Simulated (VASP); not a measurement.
# Hg4Pt (Im-3m) in VASP: further runs

The runs below take Hg4Pt through single point, with PBEsol.

Program: VASP 6.6.1. These are calculated values, not measurements. Logs are shortened: lines on timing, memory, paths and dates and some standing lists are left out, and cuts for length are marked.

## (1) The cell of the first run

The structure is cubic, space group Im-3m (No. 229). The conventional cell has a = 6.229 Å, b = 6.229 Å, c = 6.229 Å, α = 90.00°, β = 90.00°, γ = 90.00°. Within 3.6 Å of Hg (site symmetry -3m) lie 2 Pt at 2.70 Å and 6 Hg at 3.11 Å. Within 3.6 Å of Pt (site symmetry m-3m) lie 8 Hg at 2.70 Å.

## (2) Single point, PBEsol

The input, INCAR:

```
SYSTEM = Hg4Pt
ALGO = Fast
EDIFF = 1E-7
ENCUT = 520
GGA = PS
ISIF = 2
ISMEAR = 0
LASPH = .TRUE.
LCHARG = .FALSE.
LREAL = .FALSE.
LWAVE = .FALSE.
NBANDS = 69
NELM = 60
PREC = Accurate
SIGMA = 0.1
```

The input, KPOINTS:

```
k-points
0
G
  6 6 6
  0 0 0
```

The input, POSCAR:

```
Hg4Pt
1.0
    6.2288835974      0.0000000000      0.0000000000
    0.0000000000      6.2288835974      0.0000000000
    0.0000000000      0.0000000000      6.2288835974
Hg Pt
8 2
Direct
    0.2500000000      0.2500000000      0.2500000000
    0.7500000000      0.2500000000      0.2500000000
    0.2500000000      0.2500000000      0.7500000000
    0.2500000000      0.7500000000      0.2500000000
    0.7500000000      0.7500000000      0.7500000000
    0.2500000000      0.7500000000      0.7500000000
    0.7500000000      0.7500000000      0.2500000000
    0.7500000000      0.2500000000      0.7500000000
    0.0000000000      0.0000000000      0.0000000000
    0.5000000000      0.5000000000      0.5000000000
```

Potentials or basis: VASP PAW PBE potentials, release 64 (Hg, Pt).

On the command line:

```sh
$ cat potpaw_PBE.64/Hg/POTCAR potpaw_PBE.64/Pt/POTCAR > POTCAR
$ mpirun -np 1 vasp_std > vasp.out
```

OUTCAR:

```text
SYSTEM = Hg4Pt
   EDIFF = 1E-7
   ENCUT = 520
   GGA = PS
   ISIF = 2
   ISMEAR = 0
   LASPH = .TRUE.
   LREAL = .FALSE.
   NELM = 60
   PREC = Accurate

 ion  position               nearest neighbor table
   1  0.250  0.250  0.250-   9 2.70  10 2.70   4 3.11   2 3.11   3 3.11   3 3.11   4 3.11   2 3.11

   2  0.750  0.250  0.250-   9 2.70  10 2.70   8 3.11   1 3.11   7 3.11   8 3.11   7 3.11   1 3.11

   3  0.250  0.250  0.750-   9 2.70  10 2.70   8 3.11   1 3.11   6 3.11   1 3.11   6 3.11   8 3.11

   4  0.250  0.750  0.250-   9 2.70  10 2.70   7 3.11   1 3.11   6 3.11   6 3.11   1 3.11   7 3.11

   5  0.750  0.750  0.750-   9 2.70  10 2.70   8 3.11   6 3.11   7 3.11   7 3.11   8 3.11   6 3.11

   6  0.250  0.750  0.750-   9 2.70  10 2.70   5 3.11   3 3.11   4 3.11   4 3.11   3 3.11   5 3.11

   7  0.750  0.750  0.250-   9 2.70  10 2.70   5 3.11   2 3.11   4 3.11   5 3.11   2 3.11   4 3.11

   8  0.750  0.250  0.750-   9 2.70  10 2.70   5 3.11   2 3.11   3 3.11   2 3.11   5 3.11   3 3.11

   9  0.000  0.000  0.000-   1 2.70   2 2.70   3 2.70   4 2.70   5 2.70   6 2.70   7 2.70   8 2.70

  10  0.500  0.500  0.500-   1 2.70   2 2.70   3 2.70   4 2.70   5 2.70   6 2.70   7 2.70   8 2.70

  LATTYP: Found a simple cubic cell.
 ALAT       =     6.2288835974

  Lattice vectors:

 A1 = (   6.2288835974,   0.0000000000,   0.0000000000)
 A2 = (   0.0000000000,   6.2288835974,   0.0000000000)
 A3 = (   0.0000000000,   0.0000000000,   6.2288835974)

Analysis of symmetry for initial positions (statically):
=====================================================================
 Subroutine PRICEL returns following result:

  LATTYP: Found a body centered cubic cell.
 ALAT       =     6.2288835974

  Lattice vectors:

 A1 = (   3.1144417987,   3.1144417987,  -3.1144417987)
 A2 = (  -3.1144417987,   3.1144417987,   3.1144417987)
 A3 = (   3.1144417987,  -3.1144417987,   3.1144417987)

   2 primitive cells build up your supercell.

 Routine SETGRP: Setting up the symmetry group for a
 simple cubic supercell.

 Subroutine GETGRP returns: Found 48 space group operations
 (whereof 48 operations were pure point group operations)
 out of a pool of 48 trial point group operations.

The static configuration has the point symmetry O_h .

Analysis of symmetry for dynamics (positions and initial velocities):
=====================================================================
 Subroutine PRICEL returns following result:

  LATTYP: Found a body centered cubic cell.
 ALAT       =     6.2288835974

  Lattice vectors:

 A1 = (   3.1144417987,   3.1144417987,  -3.1144417987)
 A2 = (  -3.1144417987,   3.1144417987,   3.1144417987)
 A3 = (   3.1144417987,  -3.1144417987,   3.1144417987)

   2 primitive cells build up your supercell.

 Routine SETGRP: Setting up the symmetry group for a
 simple cubic supercell.

 Subroutine GETGRP returns: Found 48 space group operations
 (whereof 48 operations were pure point group operations)
 out of a pool of 48 trial point group operations.

The dynamic configuration has the point symmetry O_h .

 Subroutine INISYM returns: Found 48 space group operations
 (whereof 48 operations are pure point group operations),
 and found     2 'primitive' translations

----------------------------------------------------------------------------------------

                                     Primitive cell

  volume of cell :     120.8372

  direct lattice vectors                    reciprocal lattice vectors
     3.114441799  3.114441799 -3.114441799     0.160542413  0.160542413  0.000000000
    -3.114441799  3.114441799  3.114441799    -0.000000000  0.160542413  0.160542413
     3.114441799 -3.114441799  3.114441799     0.160542413  0.000000000  0.160542413

  length of vectors
     5.394371433  5.394371433  5.394371433     0.227041257  0.227041257  0.227041257

  position of ions in fractional coordinates (direct lattice)
     0.500000000  0.500000000  0.500000000
     1.000000000  0.500000000  1.000000000
     0.500000000  1.000000000  1.000000000
     1.000000000  1.000000000  0.500000000
     0.000000000  0.000000000  0.000000000

  ion indices of the primitive-cell ions
   primitive index   ion index
                 1           1
                 2           2
                 3           3
                 4           4
                 5           9

----------------------------------------------------------------------------------------

 KPOINTS: k-points

Automatic generation of k-mesh.
 Grid dimensions read from file:
 generate k-points for:    6    6    6

 Generating k-lattice:

  Cartesian coordinates                     Fractional coordinates (reciprocal lattice)
     0.026757069  0.000000000  0.000000000     0.166666667  0.000000000  0.000000000
     0.000000000  0.026757069  0.000000000     0.000000000  0.166666667  0.000000000
     0.000000000  0.000000000  0.026757069     0.000000000  0.000000000  0.166666667

  Length of vectors
     0.026757069  0.026757069  0.026757069

  Shift w.r.t. Gamma in fractional coordinates (k-lattice)
     0.000000000  0.000000000  0.000000000

 Subroutine IBZKPT returns following result:
 ===========================================

 Found     20 irreducible k-points:

 Following reciprocal coordinates:
            Coordinates               Weight
  0.000000  0.000000  0.000000      1.000000
  0.166667  0.000000  0.000000      6.000000
  0.333333  0.000000  0.000000      6.000000
  0.500000  0.000000  0.000000      3.000000
  0.166667  0.166667  0.000000     12.000000
  0.333333  0.166667  0.000000     24.000000
[... 12 lines left out ...]
  0.500000  0.500000  0.333333      6.000000
  0.500000  0.500000  0.500000      1.000000
   k-points           NKPTS =     20   k-points in BZ     NKDIM =     20   number of bands    NBANDS=     69
   number of dos      NEDOS =    301   number of ions     NIONS =     10
   total plane-waves  NPLWV = 110592
   dimension x,y,z NGX =    48 NGY =   48 NGZ =   48
   dimension x,y,z NGXF=    96 NGYF=   96 NGZF=   96
   ions per type =               8   2
   NGX,Y,Z   is equivalent  to a cutoff of  12.81, 12.81, 12.81 a.u.
   NGXF,Y,Z  is equivalent  to a cutoff of  25.62, 25.62, 25.62 a.u.
 SYSTEM =  Hg4Pt
   PREC   = accura    normal or accurate (medium, high low for compatibility)
   ISTART =      0    job   : 0-new  1-cont  2-samecut
   ICHARG =      2    charge: 1-file 2-atom 10-const
   ISPIN  =      1    spin polarized calculation?
   LNONCOLLINEAR =      F non collinear calculations
   LSORBIT =      F    spin-orbit coupling
   LASPH  =      T    aspherical Exc in radial PAW
   ENCUT  =  520.0 eV  38.22 Ry    6.18 a.u.  11.58 11.58 11.58*2*pi/ulx,y,z
   NELM   =     60;   NELMIN=  2; NELMDL= -5     # of ELM steps
   EDIFF  = 0.1E-06   stopping-criterion for ELM
   LREAL  =      F    real-space projection
   EDIFFG = 0.1E-05   stopping-criterion for IOM
   NSW    =      0    number of steps for IOM
   IBRION =     -1    ionic relax: 0-MD 1-quasi-New 2-CG
   NFREE  =      0    steps in history (QN), initial steepest desc. (CG)
   ISIF   =      2    stress and relaxation
   ISYM   =      2    0-nonsym 1-usesym 2-fastsym
   POTIM  = 0.5000    time-step for ionic-motion
   TEBEG  =    0.0;   TEEND  =   0.0 temperature during run
   PSTRESS=    0.0 pullay stress
   NELECT =     116.0000    total number of electrons
   NUPDOWN=      -1.0000    fix difference up-down
   EMIN   =  10.00;   EMAX   =-10.00  energy-range for DOS
   EFERMI =   0.00;   METHOD = LEGACY
   ISMEAR =     0;   SIGMA  =   0.10  broadening in eV -4-tet -1-fermi 0-gaus
   EFERMI_NEDOS =   21; number of points for ismear=-14 and -15
   IALGO  =     68    algorithm
   IMIX   =      4    mixing-type and parameters
     AMIX     =   0.40;   BMIX     =  1.00
     AMIX_MAG =   1.60;   BMIX_MAG =  1.00
  volume/ion in A,a.u.               =      24.17       163.09
  Fermi-wavevector in a.u.,A,eV,Ry     =   1.281791  2.422234 22.354217  1.642989
  Thomas-Fermi vector in A             =   2.414140
   LORBIT       =      0    0 simple, 1 ext, 2 COOP (PROOUT), +10 PAW based schemes
   GGA     = PS    functional components
   LHFCALC =     F    Hartree Fock is set to
   AEXX    =    0.0000 exact exchange contribution
   IVDW    =     0    specifies the selected vdW correction
   LEPSILON=     F    determine dielectric tensor
   LRPA    =     F    only Hartree local field effects (RPA)
 non-spin polarized calculation
 RMM-DIIS sequential band-by-band and
 Gauss-broadening in eV      SIGMA  =   0.10
  energy-cutoff  :      520.00
  volume of cell :      241.67
 maximum number of plane-waves:      6619
 NGX is ok and might be reduce to    48
   NGX = 23   NGY = 23   NGZ = 23

 number of electron     115.9999959 magnetization

 Free energy of the ion-electron system (eV)
  ---------------------------------------------------
  ext. energy  EPLUGINS =         0.00000000
  ---------------------------------------------------
  free energy    TOTEN  =       -19.62729085 eV

  energy without entropy =      -19.62102903  energy(sigma->0) =      -19.62415994

 E-fermi :   3.1480     XC(G=0): -10.6817

 val. band max:        3.0867625903   @ k =   0.0000   0.0000   0.0000
 cond. band min:       3.1580446086   @ k =   0.1667   0.0000   0.0000
 fundamental gap:      0.0712820183
 Fermi energy:         3.1480087026

 k-point     1 :       0.0000    0.0000    0.0000
  band No.  band energies     occupation
      1      -6.4221      2.00000
      2      -5.1421      2.00000
      3      -5.1421      2.00000
      4      -5.0497      2.00000
      5      -5.0497      2.00000
      6      -5.0497      2.00000
[... 61 lines left out ...]
     68       7.4857      0.00000
     69       8.2460      0.00000
[... 1366 lines left out ...]
     68       8.6061      0.00000
     69       8.6063      0.00000

------------------------ aborting loop because EDIFF is reached ----------------------------------------

  FORCE on cell =-STRESS in cart. coord.  units (eV):
  Direction    XX          YY          ZZ          XY          YZ          ZX
  --------------------------------------------------------------------------------------
  -------------------------------------------------------------------------------------
  Total        0.7739161      0.7739161      0.7739161      0.0000000      0.0000000     -0.0000000
  in kB        5.1306668      5.1306668      5.1306668      0.0000000      0.0000000     -0.0000000
  external PRESSURE =       5.1306668 kB  Pullay stress =       0.0000000 kB

 VOLUME and BASIS-vectors are now :
 -----------------------------------------------------------------------------
  energy-cutoff  :      520.00
  volume of cell :      241.67
      direct lattice vectors                 reciprocal lattice vectors
     6.228883597  0.000000000  0.000000000     0.160542413  0.000000000  0.000000000
     0.000000000  6.228883597  0.000000000     0.000000000  0.160542413  0.000000000
     0.000000000  0.000000000  6.228883597     0.000000000  0.000000000  0.160542413

 POSITION                                       TOTAL-FORCE (eV/Angst)
 -----------------------------------------------------------------------------------
      1.55722      1.55722      1.55722        -0.000000     -0.000000     -0.000000
      4.67166      1.55722      1.55722        -0.000000     -0.000000     -0.000000
      1.55722      1.55722      4.67166        -0.000000      0.000000     -0.000000
      1.55722      4.67166      1.55722        -0.000000      0.000000     -0.000000
      4.67166      4.67166      4.67166         0.000000      0.000000      0.000000
      1.55722      4.67166      4.67166        -0.000000      0.000000      0.000000
      4.67166      4.67166      1.55722         0.000000     -0.000000     -0.000000
      4.67166      1.55722      4.67166         0.000000     -0.000000     -0.000000
      0.00000      0.00000      0.00000        -0.000000     -0.000000     -0.000000
      3.11444      3.11444      3.11444        -0.000000     -0.000000      0.000000
 -----------------------------------------------------------------------------------
    total drift:                               -0.000000     -0.000000     -0.000000

  FREE ENERGIE OF THE ION-ELECTRON SYSTEM (eV)
  ---------------------------------------------------
  free  energy   TOTEN  =       -19.6272908531 eV

  energy  without entropy=      -19.6210290266  energy(sigma->0) =      -19.62415994
```

Run time: 2.8 min. Hardware: 1 thread of Intel Xeon 6975P-C (Granite Rapids), shared host; peak memory 0.46 GiB.

What came out:

```
Free energy            : -19.6273 eV
Pressure               : 0.5 GPa
Band gap on the k mesh : zero (bands 58 and 59 overlap by 0.54 eV)
```

Levels at points of the mesh, in eV from the Fermi level:
```
           k point  band 54  band 55  band 56  band 57  band 58  band 59  band 60  band 61  band 62  band 63
(0.00, 0.00, 0.00)    -2.26    -2.26    -0.50    -0.50    -0.06    -0.06    -0.06     1.05     1.05     1.05
(0.50, 0.00, 0.00)    -2.28    -2.28    -2.28    -1.80    -1.80     0.08     0.08     1.60     1.60     2.73
(0.50, 0.50, 0.00)    -2.56    -2.50    -2.50     0.09     0.09     0.61     0.61     1.18     1.18     3.48
(0.50, 0.50, 0.50)    -2.23    -2.23    -2.23    -2.23    -2.23     3.60     3.60     5.24     5.24     5.24
```

Caveat: the PAW data sets were made with another functional, which shifts forces and pressure a little; spin-orbit coupling is left out, which moves the levels of the heavy elements.

(Continued in part 2 of 2.)

The gap in the log of VASP goes by the Fermi energy; the results here count the filled bands.